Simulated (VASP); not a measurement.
# LaCu2: cell size against the level of theory

Aim: relax LaCu2 at several levels and hold each cell against experiment. The levels: PBEsol, LDA, PBE, r2SCAN and PBEsol + D3(BJ). LASPH is on for some levels and off for others; the table marks which. The start is a cell from a database of measured crystal structures.

Calculated with VASP 6.6.1; PBEsol; plane waves and PAW (La, Cu), in the first sound run; inputs show where later runs differ.

### Step 1. The structure

Before any relaxation, the start is as follows. It takes space group P6/mmm (No. 191, hexagonal). The conventional cell has a = 4.345 Å, b = 4.345 Å, c = 3.819 Å, α = 90.00°, β = 90.00°, γ = 120.00°. La has 12 Cu at 3.15 Å nearest. Cu has 3 Cu at 2.51 Å and 6 La at 3.15 Å nearest. Farther neighbours are not listed.

Coordinates:

```cif
data_structure
_symmetry_space_group_name_H-M 'P 1'
_symmetry_Int_Tables_number 1
_cell_length_a 4.3450
_cell_length_b 4.3450
_cell_length_c 3.8190
_cell_angle_alpha 90.000
_cell_angle_beta 90.000
_cell_angle_gamma 120.000
_cell_volume 62.44
loop_
_atom_site_label
_atom_site_type_symbol
_atom_site_fract_x
_atom_site_fract_y
_atom_site_fract_z
_atom_site_occupancy
La1 La 0.00000 0.00000 0.00000 1
Cu2 Cu 0.33333 0.66667 0.50000 1
Cu3 Cu 0.66667 0.33333 0.50000 1
```

### Step 2. Relaxation with PBEsol

The start need not lie at this functional's minimum. ISIF = 3 frees volume, shape and positions, and EDIFFG sets the threshold on forces and stress at which the search stops. PBEsol restores the gradient expansion of exchange and is tuned for the cells of solids.

INCAR reads:

```
SYSTEM = LaCu2
PREC = Accurate
ENCUT = 520
EDIFF = 1E-06
NELM = 100
ISMEAR = -1
SIGMA = 0.05
LREAL = .FALSE.
ALGO = Normal
GGA = PS
NBANDS = 22
LORBIT = 11
LWAVE = .FALSE.
LCHARG = .FALSE.
KPAR = 2
IBRION = 2
NSW = 60
ISIF = 3
EDIFFG = -0.01
```

POSCAR reads:

```
LaCu2
1.0
    4.3450000000      0.0000000000      0.0000000000
   -2.1725000000      3.7628803794      0.0000000000
    0.0000000000      0.0000000000      3.8190000000
La Cu
1 2
Direct
    0.0000000000      0.0000000000      0.0000000000
    0.3333333333      0.6666666667      0.5000000000
    0.6666666667      0.3333333333      0.5000000000
```

KPOINTS reads:

```
Automatic mesh
0
Gamma
6 6 6
0 0 0
```

The projector-augmented-wave data sets are La and Cu (PBE family, release 64).

Command:

```sh
> mpirun -np 2 vasp_std
```

Log:

```text
[banner, memory and clock lines left out]
running    2 mpi-ranks, on    1 nodes
 distrk:  each k-point on    1 cores,    2 groups
 distr:  one band on    1 cores,    1 groups

 POSCAR found type information on POSCAR LaCu
 POSCAR found :  2 types and       3 ions
|                                                                             |
|               ----> ADVICE to this user running VASP <----                  |
|                                                                             |
|     You enforced a specific xc type in the INCAR file but a different       |
|     [... a line on the potential file left out ...]
|     I HOPE YOU KNOW WHAT YOU ARE DOING!                                     |
|                                                                             |

 LDA part: xc-table for (Slater+PW92), standard interpolation
 POSCAR, INCAR and KPOINTS ok, starting setup
 FFT: planning ... GRIDC
 FFT: planning ... GRID_SOFT
 FFT: planning ... GRID
 WAVECAR not read
 entering main loop
       N       E                     dE             d eps       ncg     rms          rms(c)
DAV:   1     0.257846218664E+03    0.25785E+03   -0.12820E+04  1232   0.238E+03
DAV:   2     0.155537151190E+02   -0.24229E+03   -0.22529E+03  1512   0.343E+02
DAV:   3    -0.147036887990E+02   -0.30257E+02   -0.28210E+02  1764   0.167E+02
DAV:   4    -0.184645170967E+02   -0.37608E+01   -0.34796E+01  2408   0.469E+01
DAV:   5    -0.187251294887E+02   -0.26061E+00   -0.23862E+00  2076   0.121E+01    0.235E+01
DAV:   6    -0.261366655570E+02   -0.74115E+01   -0.22819E+02  1644   0.320E+02    0.206E+01
DAV:   7    -0.160235499180E+02    0.10113E+02   -0.64149E+01  1624   0.123E+02    0.712E+00
DAV:   8    -0.154484511118E+02    0.57510E+00   -0.46325E+00  2032   0.232E+01    0.548E+00
DAV:   9    -0.144030532102E+02    0.10454E+01   -0.38071E+00  1948   0.321E+01    0.689E-01
DAV:  10    -0.145337088663E+02   -0.13066E+00   -0.14071E+00  2308   0.113E+01    0.193E+00
DAV:  11    -0.144737475960E+02    0.59961E-01   -0.20078E-01  2230   0.651E+00    0.900E-01
DAV:  12    -0.144734672982E+02    0.28030E-03   -0.16064E-02  1992   0.111E+00    0.819E-01
DAV:  13    -0.144612658654E+02    0.12201E-01   -0.83584E-02  2114   0.496E+00    0.142E-01
DAV:  14    -0.144623054575E+02   -0.10396E-02   -0.91679E-03  1812   0.729E-01    0.190E-01
DAV:  15    -0.144614655456E+02    0.83991E-03   -0.40910E-03  2210   0.100E+00    0.252E-02
DAV:  16    -0.144615052287E+02   -0.39683E-04   -0.35601E-04  1906   0.154E-01    0.229E-02
DAV:  17    -0.144614996654E+02    0.55633E-05   -0.54089E-05  2126   0.120E-01    0.221E-03
DAV:  18    -0.144614997737E+02   -0.10831E-06   -0.43446E-06  1708   0.262E-02
   1 F= -.14461500E+02 E0= -.14454318E+02  d E =-.144615E+02
 curvature:   0.00 expect dE= 0.000E+00 dE for cont linesearch  0.000E+00
 trial: gam= 0.00000 g(F)=  0.490E-45 g(S)=  0.861E-01 ort = 0.000E+00 (trialstep = 0.100E+01)
 search vector abs. value=  0.861E-01
 bond charge predicted
       N       E                     dE             d eps       ncg     rms          rms(c)
DAV:   1    -0.173966322972E+02   -0.29351E+01   -0.43491E+01  1436   0.114E+02    0.164E+01
DAV:   2    -0.188963176801E+02   -0.14997E+01   -0.60764E+01  1466   0.183E+02    0.119E+01
DAV:   3    -0.146934933821E+02    0.42028E+01   -0.16263E+01  1510   0.785E+01    0.281E+00
DAV:   4    -0.146332982907E+02    0.60195E-01   -0.12490E+00  1966   0.128E+01    0.183E+00
DAV:   5    -0.144802953284E+02    0.15300E+00   -0.74600E-01  2250   0.109E+01    0.414E-01
DAV:   6    -0.144872077952E+02   -0.69125E-02   -0.84800E-02  1878   0.228E+00    0.405E-01
DAV:   7    -0.144883019829E+02   -0.10942E-02   -0.25715E-02  2244   0.204E+00    0.176E-01
DAV:   8    -0.144873671649E+02    0.93482E-03   -0.62604E-03  2268   0.113E+00    0.675E-02
DAV:   9    -0.144876691893E+02   -0.30202E-03   -0.16433E-03  2206   0.342E-01    0.498E-02
DAV:  10    -0.144877833060E+02   -0.11412E-03   -0.13299E-03  2144   0.544E-01    0.482E-02
DAV:  11    -0.144877305831E+02    0.52723E-04   -0.38923E-04  2220   0.326E-01    0.264E-02
DAV:  12    -0.144877553794E+02   -0.24796E-04   -0.18721E-04  1746   0.906E-02    0.159E-03
DAV:  13    -0.144877571765E+02   -0.17970E-05   -0.21401E-05  1994   0.421E-02    0.684E-03
DAV:  14    -0.144877576984E+02   -0.52196E-06   -0.16434E-06  1324   0.163E-02
   2 F= -.14487758E+02 E0= -.14480600E+02  d E =-.262579E-01
[...]
3 F= -.14492902E+02 E0= -.14485734E+02  d E =-.314024E-01
[...]
4 F= -.14492883E+02 E0= -.14485713E+02  d E =-.313830E-01
[...]
5 F= -.14493028E+02 E0= -.14485839E+02  d E =-.145723E-03
 trial-energy change:   -0.000146  1 .order   -0.000149   -0.000180   -0.000118
 step:   2.7172(harm=  2.7172)  dis= 0.00000  next Energy=   -14.493143 (dE=-0.260E-03)
 bond charge predicted
       N       E                     dE             d eps       ncg     rms          rms(c)
DAV:   1    -0.144952814186E+02   -0.22530E-02   -0.78418E-02  1922   0.452E+00    0.334E-01
DAV:   2    -0.144942676599E+02    0.10138E-02   -0.12432E-02  1592   0.234E+00    0.238E-01
DAV:   3    -0.144934224266E+02    0.84523E-03   -0.47829E-03  1630   0.161E+00    0.124E-01
DAV:   4    -0.144931411262E+02    0.28130E-03   -0.89111E-04  2142   0.435E-01    0.302E-02
DAV:   5    -0.144931321352E+02    0.89910E-05   -0.71356E-05  1892   0.130E-01    0.150E-02
DAV:   6    -0.144931317596E+02    0.37557E-06   -0.31235E-05  2362   0.739E-02    0.443E-03
DAV:   7    -0.144931309866E+02    0.77306E-06   -0.18879E-06  1176   0.218E-02
   6 F= -.14493131E+02 E0= -.14485895E+02  d E =-.248243E-03
 curvature:  -1.31 expect dE=-0.436E-05 dE for cont linesearch -0.330E-05
 trial: gam= 0.00000 g(F)=  0.220E-45 g(S)=  0.333E-05 ort =-0.216E-04 (trialstep = 0.130E+01)
 search vector abs. value=  0.333E-05
 reached required accuracy - stopping structural energy minimisation
```

It took 1.7 min on 2 MPI ranks of Intel Xeon Platinum 8488C (Sapphire Rapids), shared host; peak memory 0.41 GiB; 3.4 min of CPU time.

The logs omit lines about the potential files and the build; timing stands in the text.

OUTCAR, selected parts (step 2):

```text
ion  position               nearest neighbor table
   1  0.000  0.000  0.000-   2 3.15   3 3.15   2 3.15   3 3.15   2 3.15   2 3.15   3 3.15   3 3.15
                             3 3.15   3 3.15   2 3.15   2 3.15
   2  0.333  0.667  0.500-   3 2.51   3 2.51   3 2.51   1 3.15   1 3.15   1 3.15   1 3.15   1 3.15
                             1 3.15
   3  0.667  0.333  0.500-   2 2.51   2 2.51   2 2.51   1 3.15   1 3.15   1 3.15   1 3.15   1 3.15
                             1 3.15

  LATTYP: Found a hexagonal cell.
 ALAT       =     4.3450000000
 C/A-ratio  =     0.8789413119

 Subroutine GETGRP returns: Found 24 space group operations
 (whereof 24 operations were pure point group operations)

The static configuration has the point symmetry D_6h.

 Found     28 irreducible k-points:

   k-points           NKPTS =     28   k-points in BZ     NKDIM =     28   number of bands    NBANDS=     22

   dimension x,y,z NGX =    32 NGY =   32 NGZ =   28
   dimension x,y,z NGXF=    64 NGYF=   64 NGZF=   56

   ENCUT  =  520.0 eV  38.22 Ry    6.18 a.u.   8.08  8.08  7.10*2*pi/ulx,y,z

   NELECT =      33.0000    total number of electrons

 k-points in reciprocal lattice and weights: Automatic mesh
   0.00000000  0.00000000  0.00000000       0.005
   0.16666667  0.00000000  0.00000000       0.028
   0.33333333  0.00000000  0.00000000       0.028
   0.50000000  0.00000000  0.00000000       0.014
   0.16666667  0.16666667  0.00000000       0.028
   0.33333333  0.16666667  0.00000000       0.056
   0.33333333  0.33333333  0.00000000       0.009
   0.00000000  0.00000000  0.16666667       0.009
   0.16666667  0.00000000  0.16666667       0.056
[...]
0.33333333  0.16666667  0.50000000       0.056
   0.33333333  0.33333333  0.50000000       0.009

 average (electrostatic) potential at core
       1 -96.0460       2 -63.4455       3 -63.4455

 E-fermi :   7.7196

 k-point     1 :       0.0000    0.0000    0.0000
  band No.  band energies     occupation
    ...
     11       4.6823      2.00000
     12       4.6823      2.00000
     13       4.9064      2.00000
     14       5.0596      2.00000
     15       5.0596      2.00000
     16       7.9601      0.01616
     17       7.9601      0.01616
     18       8.2964      0.00002
     19       9.5940      0.00000
     20       9.7773      0.00000
    ...

 k-point     2 :       0.1667    0.0000    0.0000
  band No.  band energies     occupation
    ...
     12       4.8174      2.00000
     13       4.9511      2.00000
     14       5.1088      2.00000
     15       5.1245      2.00000
     16       7.3976      1.99681
     17       8.2224      0.00009
     18       8.3861      0.00000
     19       9.6726      0.00000
     20       9.8784      0.00000
     21       9.9907      0.00000
    ...

 k-point     3 :       0.3333    0.0000    0.0000
  band No.  band energies     occupation
    ...
     12       4.8231      2.00000
     13       5.0540      2.00000
     14       5.2248      2.00000
     15       5.2530      2.00000
     16       6.5876      2.00000
     17       8.4520      0.00000
     18       8.7923      0.00000
     19       9.4815      0.00000
     20       9.8555      0.00000
     21       9.9685      0.00000
    ...

  Total        0.0005170      0.0005170      0.0143707      0.0000000     -0.0000000      0.0000000
  in kB        0.0139003      0.0139003      0.3863440      0.0000000     -0.0000000      0.0000000
  external PRESSURE =       0.1380482 kB  Pullay stress =       0.0000000 kB

  energy-cutoff  :      520.00
  volume of cell :       59.60
      direct lattice vectors                 reciprocal lattice vectors
     4.282145330 -0.000000000 -0.000000000     0.233527805  0.134827341  0.000000000
    -2.141072665  3.708446638  0.000000000     0.000000000  0.269654682  0.000000000
    -0.000000000 -0.000000000  3.752835555     0.000000000  0.000000000  0.266465180

 POSITION                                       TOTAL-FORCE (eV/Angst)
 -----------------------------------------------------------------------------------
      4.28215     -0.00000     -0.00000         0.000000      0.000000      0.000000
     -0.00000      2.47230      1.87642        -0.000000      0.000000     -0.000000
      2.14107      1.23615      1.87642         0.000000     -0.000000      0.000000
 -----------------------------------------------------------------------------------
    total drift:                                0.000000      0.000000     -0.000000

  FREE ENERGIE OF THE ION-ELECTRON SYSTEM (eV)
  ---------------------------------------------------
  free  energy   TOTEN  =       -14.4931309866 eV

  energy  without entropy=      -14.4786597905  energy(sigma->0) =      -14.48589539

 reached required accuracy - stopping structural energy minimisation

 total charge
# of ion       s       p       d       f       tot
--------------------------------------------------
    1        2.073   5.596   0.764   0.127   8.560
    2        0.563   0.302   9.136   0.000  10.001
    3        0.563   0.302   9.136   0.000  10.001
--------------------------------------------------
tot          3.198   6.199  19.037   0.127  28.561

[... 3 further parts left out ...]
```

This run has no spin polarisation. Its electron count is odd, so without a moment it is a metal by construction. The k-mesh is coarse for a metal. The PAW data sets were made with PBE, which is usual practice but a small mismatch for other functionals. The run keeps the 24 symmetry operations of its start, so it cannot find a distortion of lower symmetry.

The steps of the relaxation:

```
step  energy less that of the first step (eV)  largest force (eV/Å)  pressure (GPa)  volume (Å³)
   1                                   0.0000                0.0000           -3.42        62.44
   2                                  -0.0263                0.0000            1.58        58.51
   3                                  -0.0314                0.0000           -0.01        59.61
   4                                  -0.0314                0.0000           -0.12        59.67
   5                                  -0.0315                0.0000           -0.06        59.64
   6                                  -0.0316                0.0000            0.01        59.60
```

```
conventional cell, symmetrised  before  after  change
                         a (Å)   4.345  4.282  -1.4 %
                         b (Å)   4.345  4.282  -1.4 %
                         c (Å)   3.819  3.753  -1.7 %
              volume (Å³/atom)   20.81  19.87  -4.6 %
```

The relaxed structure:

```cif
data_structure
_symmetry_space_group_name_H-M 'P 1'
_symmetry_Int_Tables_number 1
_cell_length_a 4.2821
_cell_length_b 4.2821
_cell_length_c 3.7528
_cell_angle_alpha 90.000
_cell_angle_beta 90.000
_cell_angle_gamma 120.000
_cell_volume 59.60
loop_
_atom_site_label
_atom_site_type_symbol
_atom_site_fract_x
_atom_site_fract_y
_atom_site_fract_z
_atom_site_occupancy
La1 La 0.00000 0.00000 0.00000 1
Cu2 Cu 0.33333 0.66667 0.50000 1
Cu3 Cu 0.66667 0.33333 0.50000 1
```

Numbers from this step:

```yaml
electrons: 33
bands: 22
irreducible_k_points: 28
symmetry_operations: 24
free_energy_toten: -14.49 eV
energy_at_zero_smearing: -14.49 eV
fermi_energy: 7.720 eV
pressure: 0.01380 GPa
metallic: yes
scf_cycles_over_all_ionic_steps: 63
```

It ends with forces that vanish by symmetry and a pressure of 0.01 GPa. The volume lies -4.6 % from that of the database's start, which holds the thermal and zero-point expansion of its experiment. The conventional cell has a = 4.282 and c = 3.753 Å.

(Continued in part 2 of 3.)

[Lines on the potential files, build, host, timing and source positions are cut from VASP's logs without a mark.]

[Logs are printed without paths, hosts, clocks, repeated set-up lines and the standing remarks that a program may print on its own settings, such as how far it seeks lower states.]

[Hosts, paths, dates, database ids (printed as entryN), source tags and the programs' standing remarks are cut or masked in the printed files.]

[A measured line is paired with the nearest computed mode of its activity, which favours agreement.]

[In band tables of VASP the shares of atoms and orbitals are scaled to a sum of 1 inside the atoms' spheres.]
